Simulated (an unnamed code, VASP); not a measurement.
**TlCl: VASP beside the unnamed code**

Aim: how closely do two programs agree when they are given the same cell, functional and k mesh? The cell comes out of the VASP series on this material, whose earlier steps may have relaxed, scaled or displaced it; both programs get it as it stands.

Calculated with the unnamed code; plane waves, with VASP 6.6.1 beside it; single point at LDA, single point at LDA, spin-orbit coupling and band structure at LDA.

## (1) The starting structure

It takes space group Pm-3m (No. 221, cubic). The conventional cell has a = 3.834 Å, b = 3.834 Å, c = 3.834 Å, α = 90.00°, β = 90.00°, γ = 90.00°. Nearest to Tl lie 8 Cl at 3.32 Å. Nearest to Cl lie 8 Tl at 3.32 Å. Farther neighbours and most contacts between anions are not listed.

Coordinates:

```
Tl Cl
1.0
     3.83400    0.00000    0.00000
     0.00000    3.83400    0.00000
     0.00000    0.00000    3.83400
Tl Cl
1 1
Direct
  0.00000 0.00000 0.00000
  0.50000 0.50000 0.50000
```

## (2) VASP: single point, LDA

With cell and atoms fixed, the geometry can't cause a difference; cores, projectors, grids and the points listed under the comparison can.

Lines of VASP's logs that name or quote its potential files are left out.

File INCAR:

```
SYSTEM = TlCl
PREC = Accurate
ENCUT = 400
EDIFF = 1E-08
NELM = 100
ISMEAR = 0
SIGMA = 0.02
LREAL = .FALSE.
ALGO = Normal
GGA = CA
NBANDS = 16
LORBIT = 11
LWAVE = .FALSE.
LCHARG = .FALSE.
KPAR = 4
```

File POSCAR:

```
TlCl
1.0
    3.8340000000      0.0000000000      0.0000000000
    0.0000000000      3.8340000000      0.0000000000
    0.0000000000      0.0000000000      3.8340000000
Tl Cl
1 1
Direct
    0.0000000000      0.0000000000      0.0000000000
    0.5000000000      0.5000000000      0.5000000000
```

File KPOINTS:

```
Automatic mesh
0
Gamma
8 8 8
0 0 0
```

File KPOINTS_OPT:

```
points round the band edges
26
Reciprocal
  0.5000000000   0.0000000000   0.0000000000 1
  0.5000000000   0.0000000000   0.0000000000 1
  0.4951183996   0.0000000000   0.0000000000 1
  0.5048816004   0.0000000000   0.0000000000 1
  0.5000000000  -0.0048816004   0.0000000000 1
  0.5000000000   0.0048816004   0.0000000000 1
  0.5000000000   0.0000000000  -0.0048816004 1
  0.5000000000   0.0000000000   0.0048816004 1
  0.4816939984   0.0000000000   0.0000000000 1
  0.5183060016   0.0000000000   0.0000000000 1
  0.5000000000  -0.0183060016   0.0000000000 1
  0.5000000000   0.0183060016   0.0000000000 1
  0.5000000000   0.0000000000  -0.0183060016 1
  0.5000000000   0.0000000000   0.0183060016 1
  0.4951183996   0.0000000000   0.0000000000 1
  0.5048816004   0.0000000000   0.0000000000 1
  0.5000000000  -0.0048816004   0.0000000000 1
  0.5000000000   0.0048816004   0.0000000000 1
  0.5000000000   0.0000000000  -0.0048816004 1
  0.5000000000   0.0000000000   0.0048816004 1
  0.4816939984   0.0000000000   0.0000000000 1
  0.5183060016   0.0000000000   0.0000000000 1
  0.5000000000  -0.0183060016   0.0000000000 1
  0.5000000000   0.0183060016   0.0000000000 1
  0.5000000000   0.0000000000  -0.0183060016 1
  0.5000000000   0.0000000000   0.0183060016 1
```

PAW data sets: Tl_d and Cl (LDA family, release 64).

Launch:

```bash
$ mpirun -np 4 vasp_std
```

Numbers of over 12 decimals in the logs are rounded to 6 here.

The program printed:

```text
[banner, memory and clock lines left out]
running    4 mpi-ranks, on    1 nodes
 distrk:  each k-point on    1 cores,    4 groups
 distr:  one band on    1 cores,    1 groups

 POSCAR found type information on POSCAR TlCl
 POSCAR found :  2 types and       2 ions
 LDA part: xc-table for (Slater(with rela. corr.)+CA(PZ))
 , standard interpolation
 POSCAR, INCAR and KPOINTS ok, starting setup
 FFT: planning ... GRIDC
 FFT: planning ... GRID_SOFT
 FFT: planning ... GRID
 WAVECAR not read
 entering main loop
       N       E                     dE             d eps       ncg     rms          rms(c)
DAV:   1     0.825748804866E+02    0.82575E+02   -0.87945E+03  1192   0.890E+02
DAV:   2    -0.445189811871E+01   -0.87027E+02   -0.84398E+02  1432   0.211E+02
DAV:   3    -0.729205384432E+01   -0.28402E+01   -0.28363E+01  1392   0.350E+01
DAV:   4    -0.731144000062E+01   -0.19386E-01   -0.19385E-01  1432   0.337E+00
DAV:   5    -0.731171730353E+01   -0.27730E-03   -0.27730E-03  1384   0.371E-01    0.314E+00
DAV:   6    -0.697780004994E+01    0.33392E+00   -0.63551E-01  1248   0.438E+00    0.204E+00
DAV:   7    -0.694996652549E+01    0.27834E-01   -0.89696E-02  1304   0.149E+00    0.122E+00
DAV:   8    -0.694390741321E+01    0.60591E-02   -0.17614E-02  1288   0.873E-01    0.269E-01
DAV:   9    -0.694353841109E+01    0.36900E-03   -0.16473E-03  1352   0.215E-01    0.107E-01
DAV:  10    -0.694357341653E+01   -0.35005E-04   -0.15490E-04  1296   0.679E-02    0.401E-02
DAV:  11    -0.694357063382E+01    0.27827E-05   -0.20083E-05  1320   0.259E-02    0.135E-02
DAV:  12    -0.694357086865E+01   -0.23483E-06   -0.11189E-06  1392   0.713E-03    0.965E-03
DAV:  13    -0.694357055132E+01    0.31733E-06   -0.10896E-06  1304   0.567E-03    0.131E-03
DAV:  14    -0.694357055508E+01   -0.37610E-08   -0.56770E-08  1336   0.137E-03
   1 F= -.69435706E+01 E0= -.69435706E+01  d E =-.213379E-14
 Start KPOINTS_OPT (optional k-point list driver)
k-point batch [1-26\26]
       N       E                     dE             ncg
DAV:   1     0.234214525998E+03   -0.11352E+05      872
DAV:   2    -0.206209282776E+04   -0.22963E+04     1024
DAV:   3    -0.213638671195E+04   -0.74294E+02     1040
DAV:   4    -0.213680757954E+04   -0.42087E+00     1192
DAV:   5    -0.213681287848E+04   -0.52989E-02     1160
DAV:   6    -0.213681298138E+04   -0.10291E-03     1200
DAV:   7    -0.213681298382E+04   -0.24395E-05     1200
DAV:   8    -0.213681298389E+04   -0.63854E-07     1248
DAV:   9    -0.213681298389E+04   -0.17308E-08      992
```

OUTCAR, selected parts (step 2):

```text
ion  position               nearest neighbor table
   1  0.000  0.000  0.000-   2 3.32   2 3.32   2 3.32   2 3.32   2 3.32   2 3.32   2 3.32   2 3.32

  LATTYP: Found a simple cubic cell.
 ALAT       =     3.8340000000

 Subroutine GETGRP returns: Found 48 space group operations
 (whereof 48 operations were pure point group operations)

The static configuration has the point symmetry O_h .

 Found     35 irreducible k-points:

   k-points           NKPTS =     35   k-points in BZ     NKDIM =     35   number of bands    NBANDS=     16

   dimension x,y,z NGX =    28 NGY =   28 NGZ =   28
   dimension x,y,z NGXF=    56 NGYF=   56 NGZF=   56

   ENCUT  =  400.0 eV  29.40 Ry    5.42 a.u.   6.25  6.25  6.25*2*pi/ulx,y,z

   NELECT =      20.0000    total number of electrons

 k-points in reciprocal lattice and weights: Automatic mesh
   0.00000000  0.00000000  0.00000000       0.002
   0.12500000  0.00000000  0.00000000       0.012
   0.25000000  0.00000000  0.00000000       0.012
   0.37500000  0.00000000  0.00000000       0.012
   0.50000000  0.00000000  0.00000000       0.006
   0.12500000  0.12500000  0.00000000       0.023
   0.25000000  0.12500000  0.00000000       0.047
   0.37500000  0.12500000  0.00000000       0.047
   0.50000000  0.12500000  0.00000000       0.023
[...]
0.50000000  0.50000000  0.37500000       0.012
   0.50000000  0.50000000  0.50000000       0.002

 average (electrostatic) potential at core
       1 -85.5390       2 -95.4520

 E-fermi :   2.5733

 k-point     1 :       0.0000    0.0000    0.0000
  band No.  band energies     occupation
    ...
      6      -7.2063      2.00000
      7      -2.2084      2.00000
      8       0.9373      2.00000
      9       0.9373      2.00000
     10       0.9373      2.00000
     11      10.0842      0.00000
     12      10.0842      0.00000
     13      10.1154      0.00000
     14      10.1154      0.00000
     15      10.1154      0.00000
    ...

 k-point     2 :       0.1250    0.0000    0.0000
  band No.  band energies     occupation
    ...
      6      -7.2051      2.00000
      7      -2.3486      2.00000
      8       0.9994      2.00000
      9       0.9994      2.00000
     10       1.0570      2.00000
     11       8.5322      0.00000
     12       9.9307      0.00000
     13       9.9307      0.00000
     14      10.1797      0.00000
     15      11.2922      0.00000
    ...

 k-point     3 :       0.2500    0.0000    0.0000
  band No.  band energies     occupation
    ...
      6      -7.2024      2.00000
      7      -2.6710      2.00000
      8       1.1549      2.00000
      9       1.1549      2.00000
     10       1.4231      2.00000
     11       6.7245      0.00000
     12       9.4817      0.00000
     13       9.4817      0.00000
     14      10.4516      0.00000
     15      12.7588      0.00000
    ...

  Total       -1.1255198     -1.1255198     -1.1255198      0.0000000      0.0000000      0.0000000
  in kB      -31.9968620    -31.9968620    -31.9968620      0.0000000      0.0000000      0.0000000
  external PRESSURE =     -31.9968620 kB  Pullay stress =       0.0000000 kB

  energy-cutoff  :      400.00
  volume of cell :       56.36
      direct lattice vectors                 reciprocal lattice vectors
     3.834000000  0.000000000  0.000000000     0.260824204  0.000000000  0.000000000
     0.000000000  3.834000000  0.000000000     0.000000000  0.260824204  0.000000000
     0.000000000  0.000000000  3.834000000     0.000000000  0.000000000  0.260824204

 POSITION                                       TOTAL-FORCE (eV/Angst)
 -----------------------------------------------------------------------------------
      0.00000      0.00000      0.00000         0.000000      0.000000      0.000000
      1.91700      1.91700      1.91700         0.000000      0.000000      0.000000
 -----------------------------------------------------------------------------------
    total drift:                               -0.000000      0.000000      0.000000

  FREE ENERGIE OF THE ION-ELECTRON SYSTEM (eV)
  ---------------------------------------------------
  free  energy   TOTEN  =        -6.9435705551 eV

  energy  without entropy=       -6.9435705551  energy(sigma->0) =       -6.94357056

 total charge
# of ion       s       p       d       tot
------------------------------------------
    1        1.302   0.128   9.659  11.089
    2        1.600   3.456   0.000   5.055
--------------------------------------------------
tot          2.902   3.584   9.659  16.144

[... 3 further parts left out ...]
```

The run ends at a pressure of -3.20 GPa.

## (3) the unnamed code: single point, LDA

The unnamed code runs on its default PAW (the set named soft_2) files.

The same cell, functional (in two slightly different forms), mesh and smearing now go to the unnamed code, which takes its cutoff from its data sets.

File input.yaml:

```yaml
crystal:
  lattice:
    - [3.834, 0.0, 0.0]
    - [0.0, 3.834, 0.0]
    - [0.0, 0.0, 3.834]
  atoms:
    - { symbol: Tl, position: [0.0, 0.0, 0.0] }
    - { symbol: Cl, position: [0.5, 0.5, 0.5] }
hamiltonian:
  xc: lda
  pseudopotentials: { kind: paw }
kpoints:
  mp_grid: { grid: [8, 8, 8] }
scf:
  occupations: { method: gaussian, width: 0.02 }
  n_extra_bands: 4
output:
  forces: true
  stress: true
  eigenvalues: true
  write_density: true
  write_potential: true
  elf: true
  volumetric_format: npy
```

Launch:

```bash
$ dft run input.yaml --threads 2 --pin off --max-ram 4608MiB --backend cpu --events-out ev --progress --plain --runs-dir out
```

The program printed:

```text
scf.n_extra_bands = 4 over 10 filled bands (N_el = 20.0): the run solves 14 bands
Engine: dft, aarch64-unknown-linux-gnu
Pseudopotentials: kind: paw
Pseudopotential: Tl, paw, valence charge 13, recommended cutoff 420 eV (normal), Tl.paw
Pseudopotential: Cl, paw, valence charge 7, recommended cutoff 420 eV (normal), Cl.paw
Functional definition: SPW92
  exchange = slater_x
  correlation = pw_c
Crystal: 2 atoms, lattice volume = 56.358 Å³
Basis set: ecut = 420 eV, 1141 PW (Γ)
Bands: 14, of which v1, the nominal top of the filled ones, is band 10 counted from 1 (9 counted from 0)
Symmetry: 48 space group operations
Space group: Pm-3m (ITA 221), of the structure as read, at distance tolerance 3.8e-5 Å
k-points: 35 of 512
Non-local potential: Tl, projectors of the file, l = 0: 2, l = 1: 2, l = 2: 2, l = 3: 1
Non-local potential: Cl, projectors of the file, l = 0: 2, l = 1: 2, l = 2: 2
PAW form: soft (Blöchl's): semilocal exchange-correlation on the pseudo side does not see the compensation charge
PAW frozen core: Tl, regenerated for the run's functional, and the local potential with it (the file was generated under x = pbe(κ = 0.804, μ = 0.219515), c = pbe(β = 0.066725))
PAW frozen core: Cl, regenerated for the run's functional, and the local potential with it (the file was generated under x = pbe(κ = 0.804, μ = 0.219515), c = pbe(β = 0.066725))
PAW one-centre angular grid: Tl, 590 points (default); XC on 64 Gauss nodes
PAW one-centre angular grid: Cl, 110 points (default); XC on 64 Gauss nodes
Initial density: superposition of atomic densities (neutral atoms: chi_scale 0, normalization atom), corrected by the library's trained network
Initial wavefunctions: pseudopotential atomic-orbital guess
Functional: x = slater, c = lda
SCF iter   1: F=—  HF=-12192.403716 eV  |F-HF|=—  |Δ(HF+E_count)|=         —  Δρ=6.97e-3  dr2=4.07e-2  ethr=1.77e-3  ⟨swp⟩=6.3  Hψ=2700  notcnv=0
preconditioner: auto → none  [insulator: Δε(μ)=1.728 eV  Ē_g=13.158 eV  σ=0.020 eV  W_gap=1.00  n_scr=6 (ndim 8)  ℏωp=22.1 eV  f_vac=0.000  D(μ)=0.00/eV (n_scr^D=0)  ε∞_Penn≈3.8]
SCF iter   2: F=—  HF=-12192.389971 eV  |F-HF|=—  |Δ(HF+E_count)|=   1.37e-2  Δρ=3.02e-3  dr2=4.13e-3  ethr=2.04e-4  ⟨swp⟩=2.3  Hψ=1089  notcnv=0
SCF iter   3: F=—  HF=-12192.388700 eV  |F-HF|=—  |Δ(HF+E_count)|=   1.27e-3  Δρ=1.16e-3  dr2=4.96e-4  ethr=2.06e-5  ⟨swp⟩=2.0  Hψ=979  notcnv=0
SCF iter   4: F=—  HF=-12192.388551 eV  |F-HF|=—  |Δ(HF+E_count)|=   1.49e-4  Δρ=3.65e-4  dr2=4.40e-5  ethr=2.48e-6  ⟨swp⟩=1.0  Hψ=491  notcnv=0
SCF iter   5: F=—  HF=-12192.388534 eV  |F-HF|=—  |Δ(HF+E_count)|=   1.69e-5  Δρ=4.47e-5  dr2=5.52e-7  ethr=2.20e-7  ⟨swp⟩=2.2  Hψ=831  notcnv=0
SCF iter   6: F=-12192.388534 eV  HF=-12192.388534 eV  |F-HF|=5.78e-10  |Δ(HF+E_count)|=   1.01e-7  Δρ=4.21e-6  dr2=6.19e-9  ethr=5.00e-10  ⟨swp⟩=8.0  Hψ=3142  notcnv=0
SCF 1 converged in 6 iterations: F = -12192.388534 eV  dr2 = 6.19e-9
  greatest PAW one-centre occupation: 0.966 electrons in one spin orbital (limit 2), on the Tl atom at site 0 (counted from 0), in its partial waves of l = 2
SCF converged after 6 iterations
Free energy (F): -12192.388534 eV
Harris-Foulkes:  -12192.388534 eV  (|F-HF|=5.78e-10)
Internal energy: -12192.388534 eV  (E = F + TS)
E sigma→0 (E₀):  -12192.388534 eV
Fermi energy:    5.806483 eV
--- Per-component energies (eV) ---
  E_band       = -44.738198
  E_kinetic    = 490.965365
  E_local      = -1194.531541  (includes V_loc(G=0)·N_el)
  E_nonlocal   = 352.240361
  E_hartree    = 419.841249
  E_xc         = -334.288921
  E_vxc        = -263.560277  (∫ρ·V_xc dr)
  E_paw        = -10491.050259  (= ΣΔE_a)
  E_vpaw       = -269.536592  (= ΣTr[D̂ρ^β])
  E_aug_tail   = 0.000132  (compensation charges beyond the density's cutoff)
  E_ewald      = -1435.613851
  E_core_change = 0.048931  (= ΣΔE_core)
  E_smearing   = -0.000000  (= −TS)
  E_closure    = 0.000000  (closes the sum)
  Σ components = -12192.388534   (vs F -12192.388534, Δ=0.00e0)
--- Forces (eV/Å), atoms counted from 1 ---
  atom   1  Tl     0.00000000    -0.00000000     0.00000000
  atom   2  Cl     0.00000000    -0.00000000     0.00000000
  max |Σ_I F_I| component: 2.21e-29 eV/Å
--- Stress (GPa, compression-positive) ---
       -3.159050       0.000000       0.000000
        0.000000      -3.159050       0.000000
        0.000000       0.000000      -3.159050
  P = ⅓ Tr σ = -3.1591 GPa (-31.591 kbar)
--- Band table (eV; the first three rows and the last of 35) ---
  k-point 0: bands = [... 6 lower, 0.1745, 3.3636, 3.3636, 3.3636, 12.4718, 12.4718, 12.5311, 12.5311]
  k-point 1: bands = [... 6 lower, 0.0381, 3.4255, 3.4255, 3.4795, 10.9445, 12.3429, 12.3429, 12.5658]
  k-point 2: bands = [... 6 lower, -0.2770, 3.5810, 3.5810, 3.8379, 9.1383, 11.8884, 11.8884, 12.8328]
  k-point 34: bands = [... 6 lower, 2.5934, 2.8673, 2.8673, 2.8673, 7.2063, 7.2063, 7.2063, 17.4744]
```

The job ended after 1.4 s (2 threads of Arm Neoverse V1, shared host; peak memory 0.3 GiB; 2.5 s of CPU time).

Reading the cycles: dr2 is the Hartree energy of the density residual (eV), the measure of convergence; HF is the Harris–Foulkes estimate of the energy, which meets the free energy F at convergence.

The run ends at a pressure of -3.16 GPa.

## (4) Differences

Known differences besides the PAW data sets themselves: the two LDA forms differ slightly; the cutoff is 420 eV in the unnamed code and 400 eV in VASP; the unnamed code makes its cores anew for this functional, VASP keeps those of its LDA data sets. Total energies have different zeros and are not compared.

Compared:

| quantity | unnamed code | VASP | difference |
| --- | --- | --- | --- |
| pressure (GPa) | -3.16 | -3.20 | +0.04 |
| gap on the k mesh (eV) | 1.863 | 1.842 | +0.021 |

The unnamed code's pressure holds a Pulay correction of 0.02 GPa; VASP's holds none.

## (5) Further runs

An all-electron run, which needs no data sets, serves as referee.

| run | difference in gap on the k mesh (eV) |
| --- | --- |
| as above | 0.021 |
| unnamed code's all-electron LAPW method | 0.020 |

The further unnamed-code run took 6.1 s on 2 threads of Arm Neoverse V1, shared host.

## (6) the unnamed code: single point, LDA, spin-orbit coupling

With cell and atoms fixed, the geometry can't cause a difference; cores, projectors, grids and the points listed under the comparison can.

The cell comes out of the VASP series on this material, whose earlier steps may have relaxed, scaled or displaced it; both programs get it as it stands.

input.yaml, the sections that differ from step 3:

```yaml
hamiltonian:
  xc: lda
  pseudopotentials: { kind: paw_fr }
magnetization:
  noncollinear: true
  spin_orbit: true
scf:
  occupations: { method: gaussian, width: 0.02 }
  n_extra_bands: 8
# crystal, kpoints, output: as in step 3
```

The program printed:

```text
[...]
non-collinear run that drives no moment, with spin-orbit: no starting moment large enough to seed its density (crystal.atoms[].spin), no starting occupations that ask for one, no magnetisation constraint and no magnetic field, so the semilocal B_xc is pinned to zero
Crystal: 2 atoms, lattice volume = 56.358 Å³
Basis set: ecut = 420 eV, 1141 PW (Γ)
[...]
k-point 0: bands = [... 16 lower, 3.3977, 3.3977, 3.3977, 3.3977, 10.9670, 10.9670, 12.4778, 12.4778, ... 4 higher]
  k-point 1: bands = [... 16 lower, 3.4587, 3.4587, 3.4975, 3.4975, 10.3262, 10.3262, 11.9328, 11.9328, ... 4 higher]
  k-point 2: bands = [... 16 lower, 3.6109, 3.6109, 3.8294, 3.8294, 8.8463, 8.8463, 11.2912, 11.2912, ... 4 higher]
  k-point 34: bands = [... 16 lower, 2.8649, 2.8649, 2.8649, 2.8649, 6.2701, 6.2701, 7.5578, 7.5578, ... 4 higher]
[key lines of the parts left out:]
SCF converged after 7 iterations
Magnetization: |M| = 0.0000 μB,  M = (+0.0000, +0.0000, +0.0000) μB
Free energy (F): -12226.373093 eV
Fermi energy:    5.568310 eV
P = ⅓ Tr σ = -3.3484 GPa (-33.484 kbar)
```

Run time: 9.2 s. Hardware: 2 threads; peak memory 0.44 GiB; 17 s of CPU time.

The run ends at a pressure of -3.35 GPa.

(Part 1 of 2 ends here.)

[Lines on the potential files, build, host, timing and source positions are cut from VASP's logs without a mark.]

[Logs are printed without paths, hosts, clocks, repeated set-up lines and the standing remarks that a program may print on its own settings, such as how far it seeks lower states.]

[Hosts, paths, dates, database ids (printed as entryN), source tags and the programs' standing remarks are cut or masked in the printed files.]
